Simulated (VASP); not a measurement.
# Al3Ag (Pm-3m) in VASP: a series of runs

The runs below take Al3Ag through single point, relaxation of cell and atoms, with LDA.

Program: VASP 6.6.1. These are calculated values, not measurements. Logs are shortened: lines on timing, memory, paths and dates and some standing lists are left out, and cuts for length are marked.

### Step 1. The cell of the first run

The structure is cubic, space group Pm-3m (No. 221). The conventional cell has a = 3.998 Å, b = 3.998 Å, c = 3.998 Å, α = 90.00°, β = 90.00°, γ = 90.00°. Al (site symmetry 4/mmm) has 8 Al at 2.83 Å and 4 Ag at 2.83 Å as nearest neighbours. Ag (site symmetry m-3m) is surrounded by 12 Al at 2.83 Å.

The cell comes from a database or a generator and needn't be the stable form of this composition.

### Step 2. Single point, LDA (cell and atoms relaxed tightly for phonons)

File INCAR:

```
PREC = Accurate
ENCUT = 520
EDIFF = 1E-7
ISMEAR = 1
SIGMA = 0.15
LREAL = False
LASPH = True
NELM = 80
ALGO = Normal
ISIF = 2
LWAVE = False
LCHARG = False
GGA = CA
NBANDS = 18
```

File KPOINTS:

```
Automatic mesh
0
Gamma
  10 10 10
```

File POSCAR:

```
Al3Ag
1.0
    3.9975173251      0.0000000000      0.0000000000
    0.0000000000      3.9975173251      0.0000000000
    0.0000000000      0.0000000000      3.9975173251
Al Ag
3 1
Direct
    0.0000000000      0.5000000000      0.5000000000
    0.5000000000      0.0000000000      0.5000000000
    0.5000000000      0.5000000000      0.0000000000
    0.0000000000      0.0000000000      0.0000000000
```

Potentials or basis: VASP PAW LDA potentials, release 64 (Al, Ag).

On the command line:

```
> cat potpaw_LDA.64/Al/POTCAR potpaw_LDA.64/Ag/POTCAR > POTCAR
> mpirun -np 1 vasp_std > vasp.out
```

OUTCAR:

```text
PREC = Accurate
   ENCUT = 520
   EDIFF = 1E-7
   ISMEAR = 1
   LREAL = False
   LASPH = True
   NELM = 80
   ISIF = 2
   GGA = CA

 ion  position               nearest neighbor table
   1  0.000  0.500  0.500-   2 2.83   3 2.83   4 2.83   3 2.83   4 2.83   2 2.83   4 2.83   4 2.83
                             2 2.83   3 2.83   3 2.83   2 2.83
   2  0.500  0.000  0.500-   1 2.83   3 2.83   4 2.83   3 2.83   4 2.83   1 2.83   3 2.83   3 2.83
                             1 2.83   4 2.83   4 2.83   1 2.83
   3  0.500  0.500  0.000-   1 2.83   2 2.83   4 2.83   1 2.83   2 2.83   2 2.83   4 2.83   2 2.83
                             1 2.83   4 2.83   1 2.83   4 2.83
   4  0.000  0.000  0.000-   1 2.83   2 2.83   3 2.83   1 2.83   2 2.83   1 2.83   3 2.83   1 2.83
                             2 2.83   3 2.83   2 2.83   3 2.83

  LATTYP: Found a simple cubic cell.
 ALAT       =     3.9975173251

  Lattice vectors:

 A1 = (   3.9975173251,   0.0000000000,   0.0000000000)
 A2 = (   0.0000000000,   3.9975173251,   0.0000000000)
 A3 = (   0.0000000000,   0.0000000000,   3.9975173251)

Analysis of symmetry for initial positions (statically):
=====================================================================
 Subroutine PRICEL returns:
 Original cell was already a primitive cell.

 Routine SETGRP: Setting up the symmetry group for a
 simple cubic supercell.

 Subroutine GETGRP returns: Found 48 space group operations
 (whereof 48 operations were pure point group operations)
 out of a pool of 48 trial point group operations.

The static configuration has the point symmetry O_h .

Analysis of symmetry for dynamics (positions and initial velocities):
=====================================================================
 Subroutine PRICEL returns:
 Original cell was already a primitive cell.

 Routine SETGRP: Setting up the symmetry group for a
 simple cubic supercell.

 Subroutine GETGRP returns: Found 48 space group operations
 (whereof 48 operations were pure point group operations)
 out of a pool of 48 trial point group operations.

The dynamic configuration has the point symmetry O_h .

 Subroutine INISYM returns: Found 48 space group operations
 (whereof 48 operations are pure point group operations),
 and found     1 'primitive' translations

----------------------------------------------------------------------------------------

                                     Primitive cell

  volume of cell :      63.8809

  direct lattice vectors                    reciprocal lattice vectors
     3.997517325  0.000000000  0.000000000     0.250155264  0.000000000  0.000000000
     0.000000000  3.997517325  0.000000000     0.000000000  0.250155264  0.000000000
     0.000000000  0.000000000  3.997517325     0.000000000  0.000000000  0.250155264

  length of vectors
     3.997517325  3.997517325  3.997517325     0.250155264  0.250155264  0.250155264

  position of ions in fractional coordinates (direct lattice)
     0.000000000  0.500000000  0.500000000
     0.500000000  0.000000000  0.500000000
     0.500000000  0.500000000  0.000000000
     0.000000000  0.000000000  0.000000000

  ion indices of the primitive-cell ions
   primitive index   ion index
                 1           1
                 2           2
                 3           3
                 4           4

----------------------------------------------------------------------------------------

 KPOINTS: Automatic mesh

Automatic generation of k-mesh.
 Grid dimensions read from file:
 generate k-points for:   10   10   10

 Generating k-lattice:

  Cartesian coordinates                     Fractional coordinates (reciprocal lattice)
     0.025015526  0.000000000  0.000000000     0.100000000  0.000000000  0.000000000
     0.000000000  0.025015526  0.000000000     0.000000000  0.100000000  0.000000000
     0.000000000  0.000000000  0.025015526     0.000000000  0.000000000  0.100000000

  Length of vectors
     0.025015526  0.025015526  0.025015526

  Shift w.r.t. Gamma in fractional coordinates (k-lattice)
     0.000000000  0.000000000  0.000000000

 Subroutine IBZKPT returns following result:
 ===========================================

 Found     56 irreducible k-points:

 Following reciprocal coordinates:
            Coordinates               Weight
  0.000000  0.000000  0.000000      1.000000
  0.100000  0.000000  0.000000      6.000000
  0.200000  0.000000  0.000000      6.000000
  0.300000  0.000000  0.000000      6.000000
  0.400000  0.000000  0.000000      6.000000
  0.500000  0.000000  0.000000      3.000000
[... 16 lines left out ...]
  0.200000  0.100000  0.100000     24.000000
  0.300000  0.100000  0.100000     24.000000
 [... further k-points ...]
   k-points           NKPTS =     56   k-points in BZ     NKDIM =     56   number of bands    NBANDS=     18
   number of dos      NEDOS =    301   number of ions     NIONS =      4
   total plane-waves  NPLWV =  27000
   dimension x,y,z NGX =    30 NGY =   30 NGZ =   30
   dimension x,y,z NGXF=    60 NGYF=   60 NGZF=   60
   ions per type =               3   1
   NGX,Y,Z   is equivalent  to a cutoff of  12.48, 12.48, 12.48 a.u.
   NGXF,Y,Z  is equivalent  to a cutoff of  24.95, 24.95, 24.95 a.u.
 SYSTEM =  unknown system
   PREC   = accura    normal or accurate (medium, high low for compatibility)
   ISTART =      0    job   : 0-new  1-cont  2-samecut
   ICHARG =      2    charge: 1-file 2-atom 10-const
   ISPIN  =      1    spin polarized calculation?
   LNONCOLLINEAR =      F non collinear calculations
   LSORBIT =      F    spin-orbit coupling
   LASPH  =      T    aspherical Exc in radial PAW
   ENCUT  =  520.0 eV  38.22 Ry    6.18 a.u.   7.43  7.43  7.43*2*pi/ulx,y,z
   NELM   =     80;   NELMIN=  2; NELMDL= -5     # of ELM steps
   EDIFF  = 0.1E-06   stopping-criterion for ELM
   LREAL  =      F    real-space projection
   EDIFFG = 0.1E-05   stopping-criterion for IOM
   NSW    =      0    number of steps for IOM
   IBRION =     -1    ionic relax: 0-MD 1-quasi-New 2-CG
   NFREE  =      0    steps in history (QN), initial steepest desc. (CG)
   ISIF   =      2    stress and relaxation
   ISYM   =      2    0-nonsym 1-usesym 2-fastsym
   POTIM  = 0.5000    time-step for ionic-motion
   TEBEG  =    0.0;   TEEND  =   0.0 temperature during run
   PSTRESS=    0.0 pullay stress
   NELECT =      20.0000    total number of electrons
   NUPDOWN=      -1.0000    fix difference up-down
   EMIN   =  10.00;   EMAX   =-10.00  energy-range for DOS
   EFERMI =   0.00;   METHOD = LEGACY
   ISMEAR =     1;   SIGMA  =   0.15  broadening in eV -4-tet -1-fermi 0-gaus
   EFERMI_NEDOS =   21; number of points for ismear=-14 and -15
   IALGO  =     38    algorithm
   IMIX   =      4    mixing-type and parameters
     AMIX     =   0.40;   BMIX     =  1.00
     AMIX_MAG =   1.60;   BMIX_MAG =  1.00
  volume/ion in A,a.u.               =      15.97       107.77
  Fermi-wavevector in a.u.,A,eV,Ry     =   1.111632  2.100680 16.813077  1.235726
  Thomas-Fermi vector in A             =   2.248198
   LORBIT       =      0    0 simple, 1 ext, 2 COOP (PROOUT), +10 PAW based schemes
   GGA     = CA    functional components
   LHFCALC =     F    Hartree Fock is set to
   AEXX    =    0.0000 exact exchange contribution
   IVDW    =     0    specifies the selected vdW correction
   LEPSILON=     F    determine dielectric tensor
   LRPA    =     F    only Hartree local field effects (RPA)
 non-spin polarized calculation
 Methfessel and Paxton  Order N= 1 SIGMA  =   0.15
  energy-cutoff  :      520.00
  volume of cell :       63.88
 maximum number of plane-waves:      1751
 NGX is ok and might be reduce to    30
   NGX = 15   NGY = 15   NGZ = 15

 number of electron      19.9999992 magnetization

 Free energy of the ion-electron system (eV)
  ---------------------------------------------------
  ext. energy  EPLUGINS =         0.00000000
  ---------------------------------------------------
  free energy    TOTEN  =       -16.29091252 eV

  energy without entropy =      -16.29279728  energy(sigma->0) =      -16.29154077

 E-fermi :   8.8283     XC(G=0): -11.0913

 val. band max:        8.7621693000   @ k =   0.3000   0.2000   0.0000
 cond. band min:       8.8732410453   @ k =   0.3000   0.2000   0.1000
 fundamental gap:      0.1110717453
 Fermi energy:         8.8283056514

 k-point     1 :       0.0000    0.0000    0.0000
  band No.  band energies     occupation
      1      -2.2825      2.00000
      2       2.2695      2.00000
      3       2.2695      2.00000
      4       3.0304      2.00000
      5       3.0304      2.00000
      6       3.0304      2.00000
[... 10 lines left out ...]
     17      15.9012      0.00000
     18      15.9012      0.00000

 k-point     2 :       0.1000    0.0000    0.0000
  band No.  band energies     occupation
      1      -2.1871      2.00000
      2       2.2562      2.00000
      3       2.2870      2.00000
      4       2.9850      2.00000
      5       2.9850      2.00000
      6       3.0341      2.00000
[... 10 lines left out ...]
     17      15.3128      0.00000
     18      15.6331      0.00000

 k-point     3 :       0.2000    0.0000    0.0000
  band No.  band energies     occupation
      1      -1.9029      2.00000
      2       2.1436      2.00000
      3       2.3333      2.00000
      4       2.8758      2.00000
      5       2.8758      2.00000
      6       3.0439      2.00000
[... 10 lines left out ...]
     17      15.4539      0.00000
     18      15.4539      0.00000

 k-point     4 :       0.3000    0.0000    0.0000
  band No.  band energies     occupation
      1      -1.4359      2.00000
      2       1.7008      2.00000
      3       2.3919      2.00000
      4       2.7558      2.00000
      5       2.7558      2.00000
      6       3.0561      2.00000
[... 375 lines left out ...]
      4       2.9072      2.00000
      5       2.9557      2.00000
      6       2.9557      2.00000
[... 10 lines left out ...]
     17      15.9340      0.00000
     18      15.9340      0.00000

 k-point    23 :       0.2000    0.1000    0.1000
  band No.  band energies     occupation
      1      -1.7163      2.00000
      2       2.2012      2.00000
      3       2.3316      2.00000
      4       2.8032      2.00000
      5       2.8397      2.00000
      6       2.9641      2.00000
[... 10 lines left out ...]
     17      15.5757      0.00000
     18      15.8001      0.00000

 k-point    24 :       0.3000    0.1000    0.1000
  band No.  band energies     occupation
      1      -1.2548      2.00000
      2       1.7944      2.00000
      3       2.3944      2.00000
      4       2.7102      2.00000
      5       2.7424      2.00000
      6       2.9809      2.00000
[... 10 lines left out ...]
     17      14.6163      0.00000
     18      16.1824      0.00000

 [... further k-points ...]
[... 5 lines left out ...]
  --------------------------------------------------------------------------------------
  -------------------------------------------------------------------------------------
  Total        0.0553765      0.0553765      0.0553765     -0.0000000      0.0000000     -0.0000000
  in kB        1.3888801      1.3888801      1.3888801     -0.0000000      0.0000000     -0.0000000
  external PRESSURE =       1.3888801 kB  Pullay stress =       0.0000000 kB

 VOLUME and BASIS-vectors are now :
 -----------------------------------------------------------------------------
  energy-cutoff  :      520.00
  volume of cell :       63.88
      direct lattice vectors                 reciprocal lattice vectors
     3.997517325  0.000000000  0.000000000     0.250155264  0.000000000  0.000000000
     0.000000000  3.997517325  0.000000000     0.000000000  0.250155264  0.000000000
     0.000000000  0.000000000  3.997517325     0.000000000  0.000000000  0.250155264

 POSITION                                       TOTAL-FORCE (eV/Angst)
 -----------------------------------------------------------------------------------
      0.00000      1.99876      1.99876         0.000000      0.000000      0.000000
      1.99876      0.00000      1.99876         0.000000      0.000000      0.000000
      1.99876      1.99876      0.00000         0.000000      0.000000      0.000000
      0.00000      0.00000      0.00000         0.000000      0.000000      0.000000
 -----------------------------------------------------------------------------------
    total drift:                               -0.000000     -0.000000      0.000000

  FREE ENERGIE OF THE ION-ELECTRON SYSTEM (eV)
  ---------------------------------------------------
  free  energy   TOTEN  =       -16.2909125220 eV

  energy  without entropy=      -16.2927972764  energy(sigma->0) =      -16.29154077
```

It took 25 s on 1 thread of AMD EPYC 9R45 (Zen 5), shared host; peak memory 0.16 GiB.

Results:

| Quantity | Value |
| --- | --- |
| Free energy | -16.2909 eV |
| Pressure | 0.1 GPa |
| Band gap on the k mesh | none (metal or under the smearing width) |

### Step 3. Relaxation of cell and atoms, LDA (cell and atoms relaxed tightly for phonons)

File INCAR:

```
SYSTEM = Al3Ag
PREC = Accurate
ENCUT = 600
EDIFF = 1E-7
ISMEAR = 1
SIGMA = 0.15
LREAL = .False.
LASPH = .True.
NELM = 80
ALGO = Fast
ISIF = 3
LWAVE = .False.
LCHARG = .False.
GGA = CA
IBRION = 2
NSW = 80
EDIFFG = -0.001
```

File KPOINTS:

```
Automatic mesh
0
Gamma
  10 10 10
  0 0 0
```

POSCAR is that of step 2.

Potentials or basis: VASP PAW LDA potentials, release 64 (Al, Ag).

On the command line:

```
> cat potpaw_LDA.64/Al/POTCAR potpaw_LDA.64/Ag/POTCAR > POTCAR
> mpirun -np 1 vasp_std > vasp.out
```

It took 45 s on 1 thread of AMD EPYC 9R45 (Zen 5), shared host; peak memory 0.17 GiB.

It converged, with:

```
Free energy                            : -16.2909 eV
Relaxed volume                         : 15.99 Å³/atom
Relaxed cell                           : a = 3.999 Å, b = 3.999 Å, c = 3.999 Å, α = 90.00°, β = 90.00°, γ = 90.00°
Space group after relaxing (to 0.05 Å) : Pm-3m (No. 221)
Energy gained by relaxing              : 0.0 meV/atom
Ionic steps                            : 3
Pressure after relaxing                : 0.0 GPa
Band gap on the k mesh                 : none (metal or under the smearing width)
```

Final structure:
```
Al Ag
1.0
     3.99940    0.00000    0.00000
     0.00000    3.99940    0.00000
     0.00000    0.00000    3.99940
Al Ag
3 1
Direct
  0.00000 0.50000 0.50000
  0.50000 0.00000 0.50000
  0.50000 0.50000 0.00000
  0.00000 0.00000 0.00000
```

Levels at points of the mesh, in eV from the Fermi level:
| k point | band 7 | band 8 | band 9 | band 10 | band 11 | band 12 | band 13 | band 14 |
| --- | --- | --- | --- | --- | --- | --- | --- | --- |
| (0.00, 0.00, 0.00) | -2.53 | -2.53 | -2.53 | -0.37 | 0.44 | 0.44 | 5.37 | 5.37 |
| (0.50, 0.00, 0.00) | -5.35 | 0.11 | 0.11 | 0.35 | 0.35 | 0.68 | 0.90 | 2.73 |
| (0.50, 0.50, 0.00) | -5.49 | -4.57 | -4.28 | 1.00 | 3.08 | 3.08 | 3.12 | 3.12 |
| (0.50, 0.50, 0.50) | -4.00 | -4.00 | -4.00 | -2.30 | -2.30 | -2.30 | -2.23 | 11.19 |
